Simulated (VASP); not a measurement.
# TiPd3 (Pm-3m) in VASP: further runs, part 2 of 2

VASP 6.6.1. Earlier steps stand in the parts before.

**3. Single point, PBEsol+D3(BJ)**

This run uses another cell than the first one, of 14.05 Å³/atom, 1.008 times its volume.

Contents of INCAR:

```
PREC = Accurate
ENCUT = 520
EDIFF = 1E-6
ISMEAR = -1
SIGMA = 0.3
LREAL = False
LASPH = True
NELM = 100
ALGO = Normal
ISIF = 2
LWAVE = False
LCHARG = True
GGA = PS
IVDW = 12
LELF = True
LVHAR = True
NBANDS = 29
```

Contents of KPOINTS:

```
Automatic mesh
0
Gamma
  5 5 5
```

Contents of POSCAR:

```
TiPd3
1.0
    3.8307629472      0.0000000000      0.0000000000
    0.0000000000      3.8307629472      0.0000000000
    0.0000000000      0.0000000000      3.8307629472
Ti Pd
1 3
Direct
    0.0000000000      0.0000000000      0.0000000000
    0.0000000000      0.5000000000      0.5000000000
    0.5000000000      0.0000000000      0.5000000000
    0.5000000000      0.5000000000      0.0000000000
```

Potentials or basis: VASP PAW PBE potentials, release 64 (Ti_sv, Pd).

Launch:

```sh
> cat potpaw_PBE.64/Ti_sv/POTCAR potpaw_PBE.64/Pd/POTCAR > POTCAR
> mpirun -np 1 vasp_std > vasp.out
```

OUTCAR:

```text
PREC = Accurate
   ENCUT = 520
   EDIFF = 1E-6
   ISMEAR = -1
   LREAL = False
   LASPH = True
   NELM = 100
   ISIF = 2
   GGA = PS
   IVDW = 12
 IVDW          = 12

 ion  position               nearest neighbor table
   1  0.000  0.000  0.000-   2 2.71   3 2.71   4 2.71   2 2.71   3 2.71   2 2.71   4 2.71   2 2.71
                             3 2.71   4 2.71   3 2.71   4 2.71
   2  0.000  0.500  0.500-   1 2.71   3 2.71   4 2.71   1 2.71   4 2.71   1 2.71   3 2.71   1 2.71
                             3 2.71   4 2.71   4 2.71   3 2.71
   3  0.500  0.000  0.500-   1 2.71   2 2.71   4 2.71   1 2.71   4 2.71   2 2.71   4 2.71   4 2.71
                             1 2.71   2 2.71   1 2.71   2 2.71
   4  0.500  0.500  0.000-   1 2.71   2 2.71   3 2.71   2 2.71   3 2.71   1 2.71   3 2.71   3 2.71
                             1 2.71   2 2.71   2 2.71   1 2.71

  LATTYP: Found a simple cubic cell.
 ALAT       =     3.8307629472

  Lattice vectors:

 A1 = (   3.8307629472,   0.0000000000,   0.0000000000)
 A2 = (   0.0000000000,   3.8307629472,   0.0000000000)
 A3 = (   0.0000000000,   0.0000000000,   3.8307629472)

Analysis of symmetry for initial positions (statically):
=====================================================================
 Subroutine PRICEL returns:
 Original cell was already a primitive cell.

 Routine SETGRP: Setting up the symmetry group for a
 simple cubic supercell.

 Subroutine GETGRP returns: Found 48 space group operations
 (whereof 48 operations were pure point group operations)
 out of a pool of 48 trial point group operations.

The static configuration has the point symmetry O_h .

Analysis of symmetry for dynamics (positions and initial velocities):
=====================================================================
 Subroutine PRICEL returns:
 Original cell was already a primitive cell.

 Routine SETGRP: Setting up the symmetry group for a
 simple cubic supercell.

 Subroutine GETGRP returns: Found 48 space group operations
 (whereof 48 operations were pure point group operations)
[... 111 lines left out ...]
     AMIX_MAG =   1.60;   BMIX_MAG =  1.00
  volume/ion in A,a.u.               =      14.05        94.84
  Fermi-wavevector in a.u.,A,eV,Ry     =   1.485500  2.807188 30.024115  2.206710
  Thomas-Fermi vector in A             =   2.598904
   LORBIT       =      0    0 simple, 1 ext, 2 COOP (PROOUT), +10 PAW based schemes
   GGA     = PS    functional components
   LHFCALC =     F    Hartree Fock is set to
   AEXX    =    0.0000 exact exchange contribution
   IVDW    =    12    specifies the selected vdW correction
   LEPSILON=     F    determine dielectric tensor
   LRPA    =     F    only Hartree local field effects (RPA)
 non-spin polarized calculation
  energy-cutoff  :      520.00
  volume of cell :       56.22
 maximum number of plane-waves:      1523
   NGX = 15   NGY = 15   NGZ = 15

 number of electron      42.0000039 magnetization

 Free energy of the ion-electron system (eV)
  ---------------------------------------------------
  ext. energy  EPLUGINS =         0.00000000
  ---------------------------------------------------
  free energy    TOTEN  =       -29.17885477 eV

  energy without entropy =      -28.45866069  energy(sigma->0) =      -28.81875773

 E-fermi :  11.1898     XC(G=0): -13.4472

 val. band max:       11.0744009511   @ k =   0.2000   0.2000   0.0000
 cond. band min:      11.5965536529   @ k =   0.4000   0.0000   0.0000
 fundamental gap:      0.5221527018
 Fermi energy:        11.1897786163

 k-point     1 :       0.0000    0.0000    0.0000
  band No.  band energies     occupation
      1     -46.2018      2.00000
      2     -22.5338      2.00000
      3     -22.5338      2.00000
      4     -22.5338      2.00000
      5       3.1304      2.00000
      6       4.7898      2.00000
[... 309 lines left out ...]
     28      13.7908      0.00034
     29      18.8159      0.00000

------------------------ aborting loop because EDIFF is reached ----------------------------------------

 Edisp (eV)   -2.69239

 E8    (eV) :    -1.8204

  FORCE on cell =-STRESS in cart. coord.  units (eV):
  Direction    XX          YY          ZZ          XY          YZ          ZX
  --------------------------------------------------------------------------------------
  -------------------------------------------------------------------------------------
  Total      -0.08405    -0.08405    -0.08405     0.00000     0.00000     0.00000
  in kB      -2.39536    -2.39536    -2.39536     0.00000     0.00000     0.00000
  external pressure =       -2.40 kB  Pullay stress =        0.00 kB

 VOLUME and BASIS-vectors are now :
 -----------------------------------------------------------------------------
  energy-cutoff  :      520.00
  volume of cell :       56.22
      direct lattice vectors                 reciprocal lattice vectors
     3.830762947  0.000000000  0.000000000     0.261044605  0.000000000  0.000000000
     0.000000000  3.830762947  0.000000000     0.000000000  0.261044605  0.000000000
     0.000000000  0.000000000  3.830762947     0.000000000  0.000000000  0.261044605

 POSITION                                       TOTAL-FORCE (eV/Angst)
 -----------------------------------------------------------------------------------
      0.00000      0.00000      0.00000         0.000000      0.000000      0.000000
      0.00000      1.91538      1.91538         0.000000      0.000000      0.000000
      1.91538      0.00000      1.91538         0.000000      0.000000      0.000000
      1.91538      1.91538      0.00000         0.000000      0.000000      0.000000
 -----------------------------------------------------------------------------------
    total drift:                                0.000000      0.000000      0.000000

  FREE ENERGIE OF THE ION-ELECTRON SYSTEM (eV)
  ---------------------------------------------------
  free  energy   TOTEN  =       -31.8712454158 eV

  energy  without entropy=      -31.1510513411  energy(sigma->0) =      -31.51114838
```

stdout:

```text
POSCAR found type information on POSCAR TiPd
 POSCAR found :  2 types and       4 ions
 scaLAPACK will be used
 -----------------------------------------------------------------------------
|                                                                             |
|                                                                             |
|     You enforced a specific xc type in the INCAR file but a different       |
|     I HOPE YOU KNOW WHAT YOU ARE DOING!                                     |
|                                                                             |
 -----------------------------------------------------------------------------

 LDA part: xc-table for (Slater+PW92), standard interpolation
 POSCAR, INCAR and KPOINTS ok, starting setup
 FFT: planning ... GRIDC
 FFT: planning ... GRID_SOFT
 FFT: planning ... GRID
 WAVECAR not read
 entering main loop
```

Run time: 28 s. Hardware: 1 thread of AMD EPYC 7R43 (Zen 3), shared host; peak memory 0.13 GiB.

Results:

```
Free energy                : -31.8712 eV
Pressure                   : -0.2 GPa
Band gap on the k mesh     : none (metal or under the smearing width)
Dispersion energy per atom : -0.673 eV
```

Levels at points of the mesh, in eV from the Fermi level:
```csv
k point,band 19,band 20,band 21,band 22,band 23,band 24
"(0.00, 0.00, 0.00)",-0.36,-0.36,1.62,1.62,2.32,2.32
```

Caveat: the PAW data sets were made with another functional, which shifts forces and pressure a little; pairwise dispersion overbinds metals, which lowers pressure and volume.
